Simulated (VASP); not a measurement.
# YHSe (P-6m2) in VASP: a series of runs, part 2 of 2

VASP 6.6.1. Earlier steps stand in the parts before.

### 5 Single point, r2SCAN

This run uses another cell than the first one, of 17.08 Å³/atom.

The input, POSCAR:

```
YHSe
1.0
    3.8692383083      0.0000000000      0.0000000000
   -1.9346191541      3.3508586683      0.0000000000
    0.0000000000      0.0000000000      3.9523991339
Y H Se
1 1 1
Direct
    0.0000000000      0.0000000000      0.0000000000
    0.3333333333      0.6666666667      0.0000000000
    0.6666666667      0.3333333333      0.5000000000
```

The input, INCAR.step1:

```
  ALGO = Normal
  EDIFF = 1E-4
  ENCUT = 520
  GGA = PE
  ISMEAR = 0
  LASPH = True
  LCHARG = False
  LREAL = False
  LWAVE = True
  NBANDS = 16
  NELM = 60
  PREC = Accurate
  SIGMA = 0.01
```

The input, INCAR.step2:

```
  ALGO = Normal
  EDIFF = 1E-6
  ENCUT = 520
  ISIF = 2
  ISMEAR = 0
  ISTART = 1
  LASPH = True
  LCHARG = True
  LELF = True
  LMIXTAU = True
  LREAL = False
  LVHAR = True
  LWAVE = False
  METAGGA = R2SCAN
  NBANDS = 16
  NELM = 60
  PREC = Accurate
  SIGMA = 0.01
```

The input, KPOINTS:

```
k-points
0
Gamma
  8 8 6
```

Started as:

```sh
> cat potpaw_PBE.64/Y_sv/POTCAR potpaw_PBE.64/H/POTCAR potpaw_PBE.64/Se/POTCAR > POTCAR
> cp INCAR.step1 INCAR
> mpirun -np 1 vasp_std > vasp.out
> cp INCAR.step2 INCAR
> mpirun -np 1 vasp_std > vasp.out
```

Wall time 83 s (1 thread of Intel Xeon 8481C, shared host); peak memory 0.21 GiB.

The run converged. Its results:

* Free energy: -43.0499 eV
* Pressure: -2.0 GPa
* Band gap on the k mesh: 2.08 eV (least direct gap 2.36 eV)

Levels at points of the mesh, in eV from the valence-band top:
| k point | band 6 | band 7 | band 8 | band 9 | band 10 | band 11 | band 12 | band 13 |
| --- | --- | --- | --- | --- | --- | --- | --- | --- |
| (0.00, 0.00, 0.00) | -3.47 | -1.61 | -1.35 | -1.35 | 2.08 | 4.27 | 4.27 | 4.51 |
| (0.50, 0.00, 0.00) | -5.14 | -2.23 | -1.96 | -1.34 | 3.22 | 3.87 | 4.89 | 5.02 |
| (0.00, 0.00, 0.50) | -6.13 | -1.00 | -1.00 | 0.00 | 2.36 | 2.36 | 4.29 | 4.29 |
| (0.50, 0.00, 0.50) | -3.71 | -3.47 | -3.16 | -2.12 | 4.23 | 5.33 | 5.40 | 6.50 |

Caveat: the PAW data sets were made with another functional, which shifts forces and pressure a little.

### 6 Single point, r2SCAN

This run uses another cell than the first one, of 14.62 Å³/atom.

The input, POSCAR:

```
YHSe
1.0
    3.6744944138      0.0000000000      0.0000000000
   -1.8372472069      3.1822055084      0.0000000000
    0.0000000000      0.0000000000      3.7499513856
Y H Se
1 1 1
Direct
    0.0000000000      0.0000000000      0.0000000000
    0.3333333333      0.6666666667      0.0000000000
    0.6666666667      0.3333333333      0.5000000000
```

The input, INCAR.step1:

```
ALGO = Normal
EDIFF = 1E-4
ENCUT = 520
GGA = PE
ISMEAR = 0
LASPH = T
LCHARG = F
LREAL = F
LWAVE = T
NBANDS = 16
NELM = 80
PREC = Accurate
SIGMA = 0.01
```

The input, INCAR.step2:

```
ALGO = Normal
EDIFF = 1E-6
ENCUT = 520
ISIF = 2
ISMEAR = 0
ISTART = 1
LASPH = T
LCHARG = F
LMIXTAU = T
LREAL = F
LWAVE = F
METAGGA = R2SCAN
NBANDS = 16
NELM = 80
PREC = Accurate
SIGMA = 0.01
```

KPOINTS is that of step 5.

Potentials or basis: VASP PAW PBE potentials, release 64 (Y_sv, H, Se).

Started as:

```sh
> cat potpaw_PBE.64/Y_sv/POTCAR potpaw_PBE.64/H/POTCAR potpaw_PBE.64/Se/POTCAR > POTCAR
> cp INCAR.step1 INCAR
> mpirun -np 1 vasp_std > vasp.out
> cp INCAR.step2 INCAR
> mpirun -np 1 vasp_std > vasp.out
```

OUTCAR:

```text
EDIFF = 1E-6
   ENCUT = 520
   ISIF = 2
   ISMEAR = 0
   ISTART = 1
   LASPH = T
   LREAL = F
   METAGGA = R2SCAN
   NELM = 80
   PREC = Accurate

 ion  position               nearest neighbor table
   1  0.000  0.000  0.000-   2 2.12   2 2.12   2 2.12   3 2.83   3 2.83   3 2.83   3 2.83   3 2.83
                             3 2.83
   2  0.333  0.667  0.000-   1 2.12   1 2.12   1 2.12
   3  0.667  0.333  0.500-   1 2.83   1 2.83   1 2.83   1 2.83   1 2.83   1 2.83

  LATTYP: Found a hexagonal cell.
 ALAT       =     3.6744944138
 C/A-ratio  =     1.0205353345

  Lattice vectors:

 A1 = (   3.6744944138,   0.0000000000,   0.0000000000)
 A2 = (  -1.8372472069,   3.1822055084,   0.0000000000)
 A3 = (   0.0000000000,   0.0000000000,   3.7499513856)

Analysis of symmetry for initial positions (statically):
=====================================================================
 Subroutine PRICEL returns:
 Original cell was already a primitive cell.

 Routine SETGRP: Setting up the symmetry group for a
 hexagonal supercell.

 Subroutine GETGRP returns: Found 12 space group operations
 (whereof 12 operations were pure point group operations)
 out of a pool of 24 trial point group operations.

The static configuration has the point symmetry D_3h.

Analysis of symmetry for dynamics (positions and initial velocities):
=====================================================================
 Subroutine PRICEL returns:
 Original cell was already a primitive cell.

 Routine SETGRP: Setting up the symmetry group for a
 hexagonal supercell.

 Subroutine GETGRP returns: Found 12 space group operations
 (whereof 12 operations were pure point group operations)
 out of a pool of 24 trial point group operations.

The dynamic configuration has the point symmetry D_3h.

[... 116 lines left out ...]
   EFERMI_NEDOS =   21; number of points for ismear=-14 and -15
   IALGO  =     38    algorithm
   IMIX   =      4    mixing-type and parameters
     AMIX     =   0.40;   BMIX     =  1.00
     AMIX_MAG =   1.60;   BMIX_MAG =  1.00
  volume/ion in A,a.u.               =      14.62        98.63
  Fermi-wavevector in a.u.,A,eV,Ry     =   1.216695  2.299221 20.141352  1.480348
  Thomas-Fermi vector in A             =   2.352041
   LORBIT       =      0    0 simple, 1 ext, 2 COOP (PROOUT), +10 PAW based schemes
   METAGGA = R2SCAN    functional components
   LHFCALC =     F    Hartree Fock is set to
   AEXX    =    0.0000 exact exchange contribution
   IVDW    =     0    specifies the selected vdW correction
   LEPSILON=     F    determine dielectric tensor
   LRPA    =     F    only Hartree local field effects (RPA)
 non-spin polarized calculation
 Gauss-broadening in eV      SIGMA  =   0.01
  energy-cutoff  :      520.00
  volume of cell :       43.85
 maximum number of plane-waves:      1200
 NGX is ok and might be reduce to    28
   NGX = 13   NGY = 13   NGZ = 13

 number of electron      17.9999999 magnetization

 Free energy of the ion-electron system (eV)
  ---------------------------------------------------
  ext. energy  EPLUGINS =         0.00000000
  ---------------------------------------------------
  free energy    TOTEN  =       -42.79809390 eV

  energy without entropy =      -42.79809390  energy(sigma->0) =      -42.79809390

 E-fermi :   4.8073     XC(G=0): -11.3969

 val. band max:        4.7254690398   @ k =   0.0000   0.0000   0.5000
 cond. band min:       6.7864970085   @ k =   0.0000   0.0000   0.0000
 fundamental gap:      2.0610279687
 Fermi energy:         4.8072934589

 k-point     1 :       0.0000    0.0000    0.0000
  band No.  band energies     occupation
      1     -38.2405      2.00000
      2     -17.6241      2.00000
      3     -17.4723      2.00000
      4     -17.4723      2.00000
      5      -9.3931      2.00000
      6       0.9359      2.00000
[... 433 lines left out ...]
      3     -17.7707      2.00000
      4     -17.5353      2.00000
      5      -8.1855      2.00000
      6      -0.2532      2.00000
[... 8 lines left out ...]
     15      13.4384      0.00000
     16      15.6534      0.00000

 [... further k-points ...]

------------------------ aborting loop because EDIFF is reached ----------------------------------------

  FORCE on cell =-STRESS in cart. coord.  units (eV):
  Direction    XX          YY          ZZ          XY          YZ          ZX
  --------------------------------------------------------------------------------------
  -------------------------------------------------------------------------------------
  Total        4.1027344      4.1027344      4.1023857      0.0000000     -0.0000000     -0.0000000
  in kB      149.9106651    149.9106651    149.8979260      0.0000000     -0.0000000     -0.0000000
  external PRESSURE =     149.9064187 kB  Pullay stress =       0.0000000 kB

 VOLUME and BASIS-vectors are now :
 -----------------------------------------------------------------------------
  energy-cutoff  :      520.00
  volume of cell :       43.85
      direct lattice vectors                 reciprocal lattice vectors
     3.674494414  0.000000000  0.000000000     0.272146284  0.157123730  0.000000000
    -1.837247207  3.182205508  0.000000000     0.000000000  0.314247461  0.000000000
     0.000000000  0.000000000  3.749951386     0.000000000  0.000000000  0.266670124

 POSITION                                       TOTAL-FORCE (eV/Angst)
 -----------------------------------------------------------------------------------
      0.00000      0.00000      0.00000         0.000000      0.000000      0.000000
     -0.00000      2.12147      0.00000         0.000000     -0.000000      0.000000
      1.83725      1.06074      1.87498        -0.000000      0.000000      0.000000
 -----------------------------------------------------------------------------------
    total drift:                               -0.000000      0.000000      0.000000

  FREE ENERGIE OF THE ION-ELECTRON SYSTEM (eV)
  ---------------------------------------------------
  free  energy   TOTEN  =       -42.7980939005 eV

  energy  without entropy=      -42.7980939005  energy(sigma->0) =      -42.79809390
```

OSZICAR.step1:

```text
N       E                     dE             d eps       ncg     rms          rms(c)
DAV:   1     0.608486790335E+02    0.60849E+02   -0.89973E+03  1280   0.107E+03
DAV:   2    -0.153372682237E+02   -0.76186E+02   -0.72793E+02  1696   0.213E+02
DAV:   3    -0.183766232060E+02   -0.30394E+01   -0.30261E+01  1744   0.342E+01
DAV:   4    -0.184484167676E+02   -0.71794E-01   -0.71785E-01  1672   0.481E+00
DAV:   5    -0.184496737069E+02   -0.12569E-02   -0.12569E-02  1688   0.554E-01    0.358E+01
DAV:   6    -0.175685650946E+02    0.88111E+00   -0.10180E+00  1632   0.641E+00    0.245E+01
DAV:   7    -0.174777223376E+02    0.90843E-01   -0.11543E+00  1728   0.661E+00    0.411E+00
DAV:   8    -0.174307344971E+02    0.46988E-01   -0.32499E-01  1448   0.348E+00    0.360E-01
DAV:   9    -0.174285991955E+02    0.21353E-02   -0.15045E-02  1416   0.827E-01    0.273E-01
DAV:  10    -0.174285955819E+02    0.36136E-05   -0.64358E-04  1744   0.184E-01
   1 F= -.17428596E+02 E0= -.17428596E+02  d E =0.000000E+00
```

Wall time 2.2 min (1 thread of Intel Xeon 8481C, shared host); peak memory 0.2 GiB.

What came out:

```yaml
Free_energy: -42.7981 eV
Pressure: 15.0 GPa
Band_gap_on_the_k_mesh: 2.06 eV (least direct gap 2.31 eV)
```

Levels at points of the mesh, in eV from the valence-band top:
```csv
k point,band 6,band 7,band 8,band 9,band 10,band 11,band 12,band 13
"(0.00, 0.00, 0.00)",-3.79,-1.66,-1.62,-1.62,2.06,4.79,4.79,4.97
"(0.50, 0.00, 0.00)",-5.83,-2.63,-2.35,-1.45,3.48,4.14,5.48,5.63
"(0.00, 0.00, 0.50)",-6.88,-1.17,-1.17,0.00,2.31,2.31,4.52,4.52
"(0.50, 0.00, 0.50)",-4.33,-4.00,-3.29,-2.56,4.71,6.03,6.16,7.58
```

Caveat: the cell stands under pressure; the PAW data sets were made with another functional, which shifts forces and pressure a little. A k mesh can miss the band edges.

### 7 Overview

```tsv
cell	gap on the mesh (eV)	pressure (GPa)
a = 3.751, b = 3.751, c = 3.828 Å, angles 90.0, 90.0, 120.0°, 3 atoms	2.07	7.0
a = 3.720, b = 3.720, c = 3.796 Å, angles 90.0, 90.0, 120.0°, 3 atoms	2.07	10.0
a = 3.674, b = 3.674, c = 3.750 Å, angles 90.0, 90.0, 120.0°, 3 atoms	2.06	15.0
a = 3.869, b = 3.869, c = 3.952 Å, angles 90.0, 90.0, 120.0°, 3 atoms	2.08	-2.0
```

Alike in all rows: task single point; level r2SCAN; potentials or basis VASP PAW PBE potentials, release 64 (Y_sv, H, Se); no spin polarisation; k mesh 8 × 8 × 6; cutoff (eV) 520; smearing gaussian 0.01 eV.

Caveats: the PAW data sets were made with another functional, which shifts forces and pressure a little; the cell stands under pressure (at least some runs).

Total energies depend on the potentials used, so only differences within one code and one set of settings carry meaning.
